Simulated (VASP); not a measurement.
## ZrGeS under strain

Aim: follow the pressure of ZrGeS through compression, expansion and shear. All runs use r2SCAN. Left out of this account: at least 1 further run (self-consistent run: a reference on another mesh). The start is a cell from a database of measured crystal structures.

Program: VASP 6.6.1. Level of theory: r2SCAN; plane waves and PAW (Zr_sv, Ge_d, S). Results are calculated unless marked as measured.

## (1) Set-up

The structure is tetragonal, space group P4/nmm (No. 129). The conventional cell has a = 3.626 Å, b = 3.626 Å, c = 8.019 Å, α = 90.00°, β = 90.00°, γ = 90.00°. Zr has 5 S at 2.69 to 2.77 Å and 4 Ge at 2.86 Å nearest. Nearest to Ge lie 4 Ge at 2.56 Å and 4 Zr at 2.86 Å. Nearest to S lie 5 Zr at 2.69 to 2.77 Å. Farther neighbours and most contacts between anions are not listed.

## (2) Bands, cell as listed

Levels along the symmetry lines show where the bands peak and cross; KPOINTS_OPT computes them in the converged potential. r2SCAN adds the kinetic-energy density, costs more than a GGA and is run with LASPH.

The input, INCAR:

```
SYSTEM = ZrGeS
PREC = Accurate
ENCUT = 410
EDIFF = 1E-06
NELM = 100
ISMEAR = -1
SIGMA = 0.05
LREAL = .FALSE.
ALGO = Normal
METAGGA = R2SCAN
LASPH = .TRUE.
NBANDS = 49
LORBIT = 11
LWAVE = .FALSE.
LCHARG = .FALSE.
KPAR = 4
```

The input, POSCAR:

```
ZrGeS
1.0
    3.6260000000      0.0000000000      0.0000000000
    0.0000000000      3.6260000000      0.0000000000
    0.0000000000      0.0000000000      8.0190000000
Zr Ge S
2 2 2
Direct
    0.0000000000      0.5000000000      0.2760000000
    0.5000000000      0.0000000000      0.7240000000
    0.0000000000      0.0000000000      0.0000000000
    0.5000000000      0.5000000000      0.0000000000
    0.0000000000      0.5000000000      0.6220000000
    0.5000000000      0.0000000000      0.3780000000
```

The input, KPOINTS:

```
Automatic mesh
0
Gamma
8 8 4
0 0 0
```

The input, KPOINTS_OPT:

```
Line mode
16
Line-mode
Reciprocal
  0.00000000   0.00000000   0.00000000 GAMMA
  0.00000000   0.50000000   0.00000000 X

  0.00000000   0.50000000   0.00000000 X
  0.50000000   0.50000000   0.00000000 M

  0.50000000   0.50000000   0.00000000 M
  0.00000000   0.00000000   0.00000000 GAMMA

  0.00000000   0.00000000   0.00000000 GAMMA
  0.00000000   0.00000000   0.50000000 Z

  0.00000000   0.00000000   0.50000000 Z
  0.00000000   0.50000000   0.50000000 R

  0.00000000   0.50000000   0.50000000 R
  0.50000000   0.50000000   0.50000000 A

  0.50000000   0.50000000   0.50000000 A
  0.00000000   0.00000000   0.50000000 Z

  0.00000000   0.50000000   0.00000000 X
  0.00000000   0.50000000   0.50000000 R

  0.50000000   0.50000000   0.00000000 M
  0.50000000   0.50000000   0.50000000 A
```

PAW data sets: Zr_sv, Ge_d and S (PBE family, release 64).

The run is started by

```sh
$ mpirun -np 4 vasp_std
```

The log of the run:

```text
[banner, memory and clock lines left out]
running    4 mpi-ranks, on    1 nodes
 distrk:  each k-point on    1 cores,    4 groups
 distr:  one band on    1 cores,    1 groups

 POSCAR found type information on POSCAR ZrGeS
 POSCAR found :  3 types and       6 ions
|                                                                             |
|               ----> ADVICE to this user running VASP <----                  |
|                                                                             |
|     You enforced a specific xc type in the INCAR file but a different       |
|     [... a line on the potential file left out ...]
|     I HOPE YOU KNOW WHAT YOU ARE DOING!                                     |
|                                                                             |

 LDA part: xc-table for (None), standard interpolation
 POSCAR, INCAR and KPOINTS ok, starting setup
 FFT: planning ... GRIDC
 FFT: planning ... GRID_SOFT
 FFT: planning ... GRID
 WAVECAR not read
 entering main loop
       N       E                     dE             d eps       ncg     rms          rms(c)
DAV:   1     0.583831352774E+03    0.58383E+03   -0.25971E+04  6144   0.244E+03
DAV:   2    -0.275329326036E+01   -0.58658E+03   -0.54423E+03  4690   0.706E+02
DAV:   3    -0.106025876245E+03   -0.10327E+03   -0.99868E+02  5417   0.166E+02
DAV:   4    -0.115782037816E+03   -0.97562E+01   -0.95627E+01  7184   0.479E+01
DAV:   5    -0.116104654475E+03   -0.32262E+00   -0.32206E+00  5940   0.821E+00    0.229E+01
DAV:   6    -0.969138801239E+02    0.19191E+02   -0.81796E+00  7071   0.334E+01    0.863E+00
DAV:   7    -0.970789876330E+02   -0.16511E+00   -0.16937E+00  5546   0.653E+00    0.392E+00
DAV:   8    -0.971193459379E+02   -0.40358E-01   -0.10576E-01  5885   0.276E+00    0.115E+00
DAV:   9    -0.971188051776E+02    0.54076E-03   -0.17759E-02  6648   0.969E-01    0.210E-01
DAV:  10    -0.971194443293E+02   -0.63915E-03   -0.19592E-03  5872   0.271E-01    0.148E-01
DAV:  11    -0.971197255125E+02   -0.28118E-03   -0.38855E-04  5919   0.119E-01    0.484E-02
DAV:  12    -0.971197433780E+02   -0.17865E-04   -0.49079E-05  5531   0.503E-02    0.216E-02
DAV:  13    -0.971197443616E+02   -0.98360E-06   -0.73914E-06  5952   0.209E-02
   1 F= -.97119744E+02 E0= -.97115150E+02  d E =-.918822E-02
 Start KPOINTS_OPT (optional k-point list driver)
k-point batch [1-45\144]
       N       E                     dE             ncg
DAV:   1     0.347374772621E+04   -0.58044E+05     6091
DAV:   2    -0.234135033171E+05   -0.26887E+05     4755
DAV:   3    -0.278711387523E+05   -0.44576E+04     5114
DAV:   4    -0.282856274780E+05   -0.41449E+03     6939
DAV:   5    -0.283000314209E+05   -0.14404E+02     6068
DAV:   6    -0.283003432804E+05   -0.31186E+00     6283
DAV:   7    -0.283003511254E+05   -0.78450E-02     6316
DAV:   8    -0.283003513366E+05   -0.21122E-03     6436
DAV:   9    -0.283003513410E+05   -0.43893E-05     4364
DAV:  10    -0.283003513415E+05   -0.55496E-06     3540
[...]
k-point batch [136-144\144]
       N       E                     dE             ncg
DAV:   1     0.562985363980E+05   -0.19225E+05     1231
DAV:   2     0.508968467723E+05   -0.54017E+04      970
DAV:   3     0.500241543624E+05   -0.87269E+03     1033
DAV:   4     0.499542143198E+05   -0.69940E+02     1337
DAV:   5     0.499514361706E+05   -0.27781E+01     1203
DAV:   6     0.499513758212E+05   -0.60349E-01     1246
DAV:   7     0.499513732338E+05   -0.25874E-02     1284
DAV:   8     0.499513732022E+05   -0.31618E-04     1237
DAV:   9     0.499513732015E+05   -0.66142E-06      844
```

Elapsed: 3 min, on 4 MPI ranks of Intel Xeon Platinum 8488C (Sapphire Rapids), shared host; peak memory 1.4 GiB; 12 min of CPU time.

The logs omit lines about the potential files and the build; timing stands in the text.

OUTCAR, selected parts (step 2):

```text
ion  position               nearest neighbor table
   1  0.000  0.500  0.276-   6 2.69   6 2.69   6 2.69   6 2.69   5 2.77   3 2.86   4 2.86   4 2.86
                             3 2.86
   2  0.500  0.000  0.724-   5 2.69   5 2.69   5 2.69   5 2.69   6 2.77   3 2.86   3 2.86   4 2.86
                             4 2.86
   3  0.000  0.000  0.000-   4 2.56   4 2.56   4 2.56   4 2.56   2 2.86   2 2.86   1 2.86   1 2.86

  LATTYP: Found a simple tetragonal cell.
 ALAT       =     3.6260000000
 C/A-ratio  =     2.2115278544

 Subroutine GETGRP returns: Found 16 space group operations
 (whereof  8 operations were pure point group operations)

The static configuration has the point symmetry D_2d.
 The point group associated with its full space group is D_4h.

 Found     45 irreducible k-points:

   k-points           NKPTS =     45   k-points in BZ     NKDIM =     45   number of bands    NBANDS=     49

   dimension x,y,z NGX =    24 NGY =   24 NGZ =   54
   dimension x,y,z NGXF=    48 NGYF=   48 NGZF=  108

   ENCUT  =  410.0 eV  30.13 Ry    5.49 a.u.   5.99  5.99 13.24*2*pi/ulx,y,z

   NELECT =      64.0000    total number of electrons

 k-points in reciprocal lattice and weights: Automatic mesh
   0.00000000  0.00000000  0.00000000       0.004
   0.12500000  0.00000000  0.00000000       0.016
   0.25000000  0.00000000  0.00000000       0.016
   0.37500000  0.00000000  0.00000000       0.016
   0.50000000  0.00000000  0.00000000       0.008
   0.12500000  0.12500000  0.00000000       0.016
   0.25000000  0.12500000  0.00000000       0.031
   0.37500000  0.12500000  0.00000000       0.031
   0.50000000  0.12500000  0.00000000       0.016
[...]
0.50000000  0.37500000  0.50000000       0.016
   0.50000000  0.50000000  0.50000000       0.004

 average (electrostatic) potential at core
       1 -80.6225       2 -80.6225       3 -74.7121       4 -74.7121       5 -85.8718
       6 -85.8718

 E-fermi :   9.5540

 k-point     1 :       0.0000    0.0000    0.0000
  band No.  band energies     occupation
    ...
     29       6.9347      2.00000
     30       6.9347      2.00000
     31       7.1397      2.00000
     32       8.1493      2.00000
     33       9.2848      1.99085
     34      10.2544      0.00000
     35      10.5404      0.00000
     36      10.7323      0.00000
     37      10.7323      0.00000
     38      10.7736      0.00000
    ...

 k-point     2 :       0.1250    0.0000    0.0000
  band No.  band energies     occupation
    ...
     28       6.5665      2.00000
     29       6.6636      2.00000
     30       7.2939      2.00000
     31       7.6843      2.00000
     32       8.1646      2.00000
     33       9.9220      0.00127
     34      10.3110      0.00000
     35      10.3974      0.00000
     36      10.5831      0.00000
     37      10.8621      0.00000
    ...

 k-point     3 :       0.2500    0.0000    0.0000
  band No.  band energies     occupation
    ...
     28       5.8630      2.00000
     29       7.1117      2.00000
     30       7.9656      2.00000
     31       8.0335      2.00000
     32       8.3577      2.00000
     33      10.1060      0.00003
     34      10.2162      0.00000
     35      10.4703      0.00000
     36      11.2006      0.00000
     37      11.2980      0.00000
    ...

  Total        0.9889752      0.9889752      1.1528217      0.0000000      0.0000000     -0.0000000
  in kB       15.0286573     15.0286573     17.5185004      0.0000000      0.0000000     -0.0000000
  external PRESSURE =      15.8586050 kB  Pullay stress =       0.0000000 kB

  energy-cutoff  :      410.00
  volume of cell :      105.43
      direct lattice vectors                 reciprocal lattice vectors
     3.626000000  0.000000000  0.000000000     0.275785990  0.000000000  0.000000000
     0.000000000  3.626000000  0.000000000     0.000000000  0.275785990  0.000000000
     0.000000000  0.000000000  8.019000000     0.000000000  0.000000000  0.124703828

 POSITION                                       TOTAL-FORCE (eV/Angst)
 -----------------------------------------------------------------------------------
      0.00000      1.81300      2.21324        -0.000000      0.000000     -0.096591
      1.81300      0.00000      5.80576        -0.000000     -0.000000      0.096591
      0.00000      0.00000      0.00000        -0.000000     -0.000000      0.000000
      1.81300      1.81300      0.00000        -0.000000      0.000000      0.000000
      0.00000      1.81300      4.98782        -0.000000      0.000000     -0.055157
      1.81300      0.00000      3.03118         0.000000     -0.000000      0.055157
 -----------------------------------------------------------------------------------
    total drift:                                0.000000     -0.000000     -0.000000

  FREE ENERGIE OF THE ION-ELECTRON SYSTEM (eV)
  ---------------------------------------------------
  free  energy   TOTEN  =       -97.1197443616 eV

  energy  without entropy=      -97.1105561403  energy(sigma->0) =      -97.11515025

 total charge
# of ion       s       p       d       tot
------------------------------------------
    1        2.136   5.988   1.548   9.672
    2        2.136   5.988   1.548   9.672
    3        1.111   1.351  10.050  12.513
    4        1.111   1.351  10.050  12.513
    5        1.313   2.474   0.000   3.787
    6        1.313   2.474   0.000   3.787
--------------------------------------------------
tot          9.121  19.626  23.197  51.944

[... 3 further parts left out ...]
```

Spin-orbit coupling is off here; it would split degenerate levels. The PAW data sets were made with PBE, which is usual practice but a small mismatch for other functionals.

This step gave:

| Item | Value |
| --- | --- |
| SCF cycles | 13 |
| electrons | 64 |
| bands | 49 |
| irreducible k-points | 45 |
| symmetry operations | 16 |
| free energy (TOTEN) | -97.1197 eV |
| energy at zero smearing | -97.1152 eV |
| Fermi energy | 9.554 eV |
| pressure | 1.586 GPa |
| metallic, judged on the points sampled | yes |

The electronic bands at the labelled points (eV, zero at the Fermi level; # counts the bands kept in this run):

```tsv
point	#9	#10	#11	#12	#13	#14	#15	#16
Γ	-2.62	-2.62	-2.41	-1.40	-0.27	0.70	0.99	1.18
0.53 of the way	-2.36	-1.62	-1.52	-1.06	0.57	0.64	0.99	1.71
X	-2.01	-2.01	-0.64	-0.64	0.68	0.68	1.98	1.98
0.47 of the way	-3.55	-3.55	-2.27	-2.27	1.59	1.59	2.38	2.38
M	-4.17	-4.17	-2.60	-2.60	2.63	2.63	2.90	2.90
0.47 of the way	-3.94	-2.02	-1.87	-1.29	0.80	1.90	1.96	2.17
Γ	-2.62	-2.62	-2.41	-1.40	-0.27	0.70	0.99	1.18
0.53 of the way	-2.61	-2.61	-2.58	-2.20	0.00	0.99	1.00	1.21
Z	-3.08	-2.71	-2.61	-2.61	0.22	1.01	1.19	1.34
0.53 of the way	-3.02	-2.21	-1.59	-0.71	0.27	0.36	1.25	1.90
R	-2.22	-2.22	-0.38	-0.38	0.83	0.83	1.86	1.86
0.53 of the way	-3.56	-3.56	-2.57	-2.57	1.22	1.22	2.43	2.43
A	-4.02	-4.02	-2.67	-2.67	1.68	1.68	2.67	2.67
0.47 of the way	-3.70	-2.88	-2.19	-1.35	1.25	1.66	1.75	1.92
Z	-3.08	-2.71	-2.61	-2.61	0.22	1.01	1.19	1.34
jump to X	-2.01	-2.01	-0.64	-0.64	0.68	0.68	1.98	1.98
0.53 of the way	-2.13	-2.13	-0.51	-0.51	0.75	0.75	2.23	2.23
R	-2.22	-2.22	-0.38	-0.38	0.83	0.83	1.86	1.86
jump to M	-4.17	-4.17	-2.60	-2.60	2.63	2.63	2.90	2.90
0.47 of the way	-4.16	-4.16	-2.63	-2.63	2.31	2.31	2.65	2.65
A	-4.02	-4.02	-2.67	-2.67	1.68	1.68	2.67	2.67
```

Of the projections kept (Zr, Ge, S), the largest for each band there, as a share of the weight inside these atoms' spheres; weight between the spheres isn't counted:

```tsv
point	#9	#10	#11	#12	#13	#14	#15	#16
Γ	S 0.89	S 0.89	Zr 0.85	S 0.58	Ge 0.57	Zr 0.80	Zr 0.99	Zr 0.89
X	Ge 0.47	Ge 0.47	Zr 0.54	Zr 0.54	Zr 0.54	Zr 0.54	Zr 0.75	Zr 0.75
M	S 0.82	S 0.82	Zr 0.52	Zr 0.52	Zr 0.75	Zr 0.75	Zr 0.99	Zr 0.99
Γ	S 0.89	S 0.89	Zr 0.85	S 0.58	Ge 0.57	Zr 0.80	Zr 0.99	Zr 0.89
Z	Ge 0.78	Zr 0.86	S 0.90	S 0.90	Zr 0.51	Zr 1.00	Zr 0.99	Zr 0.92
R	Zr 0.50	Zr 0.50	Zr 0.53	Zr 0.53	Zr 0.51	Zr 0.51	Zr 0.60	Zr 0.60
```

Force by atom:

```tsv
atom	x (eV/Å)	y (eV/Å)	z (eV/Å)	size
Zr1	0.0000	0.0000	-0.0966	0.0966
Zr2	0.0000	0.0000	0.0966	0.0966
Ge3	0.0000	0.0000	0.0000	0.0000
Ge4	0.0000	0.0000	0.0000	0.0000
S5	0.0000	0.0000	-0.0552	0.0552
S6	0.0000	0.0000	0.0552	0.0552
```

There is no gap at this level.

[end of part 1 of 4]

[Lines on the potential files, build, host, timing and source positions are cut from VASP's logs without a mark.]

[Logs are printed without paths, hosts, clocks, repeated set-up lines and the standing remarks that a program may print on its own settings, such as how far it seeks lower states.]

[Hosts, paths, dates, database ids (printed as entryN), source tags and the programs' standing remarks are cut or masked in the printed files.]

[A measured line is paired with the nearest computed mode of its activity, which favours agreement.]

[In band tables of VASP the shares of atoms and orbitals are scaled to a sum of 1 inside the atoms' spheres.]
